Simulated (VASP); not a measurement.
# HfW2 (Fd-3m) in VASP: a series of runs, part 2 of 2

VASP 6.6.1.

### Step 3. Single point, PBEsol

INCAR

```
SYSTEM = HfW2
PREC = Accurate ; ENCUT = 500
EDIFF = 1E-6 ; ISMEAR = 0
SIGMA = 0.15 ; LREAL = .FALSE.
LASPH = .TRUE. ; NELM = 120
ALGO = Normal ; ISIF = 2
LWAVE = .FALSE. ; LCHARG = .FALSE.
GGA = PS ; NBANDS = 47
GGA_COMPAT = .FALSE.
```

KPOINTS

```
Automatic mesh
0
G
  6 6 6
  0 0 0
```

POSCAR

```
HfW2
1.0
    0.0000000000      3.7955000000      3.7955000000
    3.7955000000      0.0000000000      3.7955000000
    3.7955000000      3.7955000000      0.0000000000
Hf W
2 4
Direct
    0.5000000000      0.5000000000      0.5000000000
    0.7500000000      0.7500000000      0.7500000000
    0.1250000000      0.1250000000      0.1250000000
    0.6250000000      0.1250000000      0.1250000000
    0.1250000000      0.6250000000      0.1250000000
    0.1250000000      0.1250000000      0.6250000000
```

Potentials or basis: VASP PAW PBE potentials, release 64 (Hf_pv, W_sv).

Launch:

```sh
cat potpaw_PBE.64/Hf_pv/POTCAR potpaw_PBE.64/W_sv/POTCAR > POTCAR
mpirun -np 1 vasp_std > vasp.out
```

It took 50 s on 1 thread of AMD EPYC 9R45 (Zen 5), shared host; peak memory 0.23 GiB.

It converged, with:

```
Free energy            : -77.1628 eV
Pressure               : -4.5 GPa
Band gap on the k mesh : zero (bands 38 and 39 overlap by 1.61 eV)
```

Levels at points of the mesh, in eV from the Fermi level:
```csv
k point,band 35,band 36,band 37,band 38,band 39,band 40,band 41,band 42
"(0.00, 0.00, 0.00)",0.13,0.13,0.13,1.25,1.25,1.25,1.87,1.87
"(0.50, 0.00, 0.00)",-1.26,-1.21,-1.06,-1.06,1.59,1.59,1.86,1.86
"(0.50, 0.50, 0.00)",-1.35,-1.35,-1.21,-1.21,-0.36,-0.36,1.73,1.73
```

Caveat: the cell stands under tension; the PAW data sets were made with another functional, which shifts forces and pressure a little; spin-orbit coupling is left out, which moves the levels of the heavy elements.

### Step 4. Single point, PBEsol

INCAR

```
SYSTEM = HfW2
PREC = Accurate
ENCUT = 500
EDIFF = 1E-6
ISMEAR = 0
SIGMA = 0.1
LREAL = .FALSE.
LASPH = .TRUE.
NELM = 120
ALGO = Normal
ISIF = 2
LWAVE = .FALSE.
LCHARG = .TRUE.
GGA = PS
LELF = .TRUE.
LVHAR = .TRUE.
NBANDS = 47
GGA_COMPAT = .FALSE.
```

KPOINTS is that of step 3.

POSCAR is that of step 3.

Potentials or basis: VASP PAW PBE potentials, release 64 (Hf_pv, W_sv).

Launch:

```sh
cat potpaw_PBE.64/Hf_pv/POTCAR potpaw_PBE.64/W_sv/POTCAR > POTCAR
mpirun -np 1 vasp_std > vasp.out
```

OUTCAR:

```text
SYSTEM = HfW2
   PREC = Accurate
   ENCUT = 500
   EDIFF = 1E-6
   ISMEAR = 0
   LREAL = .FALSE.
   LASPH = .TRUE.
   NELM = 120
   ISIF = 2
   GGA = PS

 ion  position               nearest neighbor table
   1  0.500  0.500  0.500-   3 3.15   5 3.15   6 3.15   3 3.15   4 3.15   6 3.15   3 3.15   4 3.15
                             5 3.15   4 3.15   5 3.15   6 3.15   2 3.29   2 3.29   2 3.29   2 3.29
   2  0.750  0.750  0.750-   4 3.15   5 3.15   6 3.15   3 3.15   4 3.15   5 3.15   3 3.15   4 3.15
                             6 3.15   3 3.15   5 3.15   6 3.15   1 3.29   1 3.29   1 3.29   1 3.29
   3  0.125  0.125  0.125-   4 2.68   5 2.68   6 2.68   6 2.68   5 2.68   4 2.68   1 3.15   2 3.15
                             1 3.15   2 3.15   1 3.15   2 3.15
[... 1005 lines left out ...]
  in kB      -44.7471311    -44.7471311    -44.7471311      0.0000000     -0.0000000      0.0000000
  external PRESSURE =     -44.7471311 kB  Pullay stress =       0.0000000 kB

 VOLUME and BASIS-vectors are now :
 -----------------------------------------------------------------------------
  energy-cutoff  :      500.00
  volume of cell :      109.35
      direct lattice vectors                 reciprocal lattice vectors
     0.000000000  3.795500000  3.795500000    -0.131734949  0.131734949  0.131734949
     3.795500000  0.000000000  3.795500000     0.131734949 -0.131734949  0.131734949
     3.795500000  3.795500000  0.000000000     0.131734949  0.131734949 -0.131734949

 POSITION                                       TOTAL-FORCE (eV/Angst)
 -----------------------------------------------------------------------------------
      3.79550      3.79550      3.79550         0.000000      0.000000      0.000000
      5.69325      5.69325      5.69325        -0.000000     -0.000000     -0.000000
      0.94888      0.94888      0.94888         0.000000     -0.000000     -0.000000
      0.94888      2.84662      2.84662         0.000000     -0.000000     -0.000000
      2.84662      0.94888      2.84662         0.000000     -0.000000     -0.000000
      2.84662      2.84662      0.94888         0.000000     -0.000000     -0.000000
 -----------------------------------------------------------------------------------
    total drift:                                0.000000     -0.000000      0.000000

  FREE ENERGIE OF THE ION-ELECTRON SYSTEM (eV)
  ---------------------------------------------------
  free  energy   TOTEN  =       -77.1520838512 eV

  energy  without entropy=      -77.1335466113  energy(sigma->0) =      -77.14281523
```

stdout:

```text
POSCAR found type information on POSCAR HfW
 POSCAR found :  2 types and       6 ions
 scaLAPACK will be used
 -----------------------------------------------------------------------------
|                                                                             |
|                                                                             |
|     You enforced a specific xc type in the INCAR file but a different       |
|     I HOPE YOU KNOW WHAT YOU ARE DOING!                                     |
|                                                                             |
 -----------------------------------------------------------------------------

 LDA part: xc-table for (Slater+PW92), standard interpolation
 POSCAR, INCAR and KPOINTS ok, starting setup
 FFT: planning ... GRIDC
 FFT: planning ... GRID_SOFT
 FFT: planning ... GRID
 WAVECAR not read
 entering main loop
```

Run time: 56 s. Hardware: 1 thread of AMD EPYC 9R45 (Zen 5), shared host; peak memory 0.23 GiB.

What came out:

```yaml
Free_energy: -77.1521 eV
Pressure: -4.5 GPa
Band_gap_on_the_k_mesh: zero (bands 38 and 39 overlap by 1.61 eV)
```

Caveat: the cell stands under tension; the PAW data sets were made with another functional, which shifts forces and pressure a little; spin-orbit coupling is left out, which moves the levels of the heavy elements.

### Step 5. Single point, PBEsol

INCAR

```
PREC     = Accurate       # precision mode
ENCUT    = 500            # plane-wave cutoff, eV
EDIFF    = 1E-6           # SCF threshold, eV
ISMEAR   = 0              # smearing method
SIGMA    = 0.05           # smearing width, eV
LREAL    = F              # projectors in reciprocal space
LASPH    = T              # aspherical terms in the spheres
NELM     = 120            # most SCF steps
ALGO     = Normal         # electronic algorithm
ISIF     = 2              # what is computed and relaxed
LWAVE    = F              # write WAVECAR
LCHARG   = T              # write CHGCAR
GGA      = PS             # functional
LELF     = T              # ELF
LVHAR    = T            
NBANDS   = 47             # bands
GGA_COMPAT= F
```

KPOINTS

```
Automatic mesh
0
Gamma
  6 6 6
```

POSCAR is that of step 4.

Launch:

```sh
cat potpaw_PBE.64/Hf_pv/POTCAR potpaw_PBE.64/W_sv/POTCAR > POTCAR
mpirun -np 1 vasp_std > vasp.out
```

It took 54 s on 1 thread of AMD EPYC 9R45 (Zen 5), shared host; peak memory 0.23 GiB.

Results (log left out):

```
Free energy            : -77.1440 eV
Pressure               : -4.5 GPa
Band gap on the k mesh : zero (bands 38 and 39 overlap by 1.61 eV)
```

Levels at points of the mesh, in eV from the Fermi level:
```tsv
k point	band 35	band 36	band 37	band 38	band 39	band 40	band 41	band 42
(0.00, 0.00, 0.00)	0.14	0.14	0.14	1.26	1.26	1.26	1.88	1.88
(0.50, 0.00, 0.00)	-1.25	-1.21	-1.05	-1.05	1.60	1.60	1.87	1.87
(0.50, 0.50, 0.00)	-1.34	-1.34	-1.20	-1.20	-0.35	-0.35	1.74	1.74
```

Caveat: the cell stands under tension; the PAW data sets were made with another functional, which shifts forces and pressure a little; spin-orbit coupling is left out, which moves the levels of the heavy elements.

### Step 6. Single point, PBEsol

INCAR

```
PREC = Accurate
ENCUT = 500
EDIFF = 1E-6
ISMEAR = 0
SIGMA = 0.025
LREAL = F
LASPH = T
NELM = 120
ALGO = Normal
ISIF = 2
LWAVE = F
LCHARG = F
GGA = PS
NBANDS = 47
GGA_COMPAT = F
```

KPOINTS

```
regular mesh
0
Gamma
  6 6 6
```

POSCAR is that of step 5.

Potentials or basis: VASP PAW PBE potentials, release 64 (Hf_pv, W_sv).

Launch:

```sh
cat potpaw_PBE.64/Hf_pv/POTCAR potpaw_PBE.64/W_sv/POTCAR > POTCAR
mpirun -np 1 vasp_std > vasp.out
```

Wall time 51 s (1 thread of AMD EPYC 9R45 (Zen 5), shared host); peak memory 0.23 GiB.

It converged, with:

| Item | Value |
| --- | --- |
| Free energy | -77.1407 eV |
| Pressure | -4.5 GPa |
| Band gap on the k mesh | zero (bands 38 and 39 overlap by 1.61 eV) |

Levels at points of the mesh, in eV from the Fermi level:
| k point | band 35 | band 36 | band 37 | band 38 | band 39 | band 40 | band 41 | band 42 |
| --- | --- | --- | --- | --- | --- | --- | --- | --- |
| (0.00, 0.00, 0.00) | 0.15 | 0.15 | 0.15 | 1.26 | 1.26 | 1.26 | 1.89 | 1.89 |
| (0.50, 0.00, 0.00) | -1.25 | -1.21 | -1.05 | -1.05 | 1.61 | 1.61 | 1.87 | 1.87 |
| (0.50, 0.50, 0.00) | -1.34 | -1.34 | -1.20 | -1.20 | -0.35 | -0.35 | 1.74 | 1.74 |

Caveat: the cell stands under tension; the PAW data sets were made with another functional, which shifts forces and pressure a little; spin-orbit coupling is left out, which moves the levels of the heavy elements.

### Step 7. Summary

```tsv
smearing	gap on the mesh (eV)	pressure (GPa)
gaussian 0.25 eV	none	-4.5
gaussian 0.15 eV	none	-4.5
gaussian 0.1 eV	none	-4.5
gaussian 0.05 eV	none	-4.5
gaussian 0.025 eV	none	-4.5
```

Alike in all rows: task single point; level PBEsol; potentials or basis VASP PAW PBE potentials, release 64 (Hf_pv, W_sv); no spin polarisation; cell as given; k mesh 6 × 6 × 6; cutoff (eV) 500.

Caveats: the cell stands under tension; the PAW data sets were made with another functional, which shifts forces and pressure a little; spin-orbit coupling is left out, which moves the levels of the heavy elements; so wide a smearing shifts energies and pressures (at least some runs).

Total energies depend on the potentials used, so only differences within one code and one set of settings carry meaning.
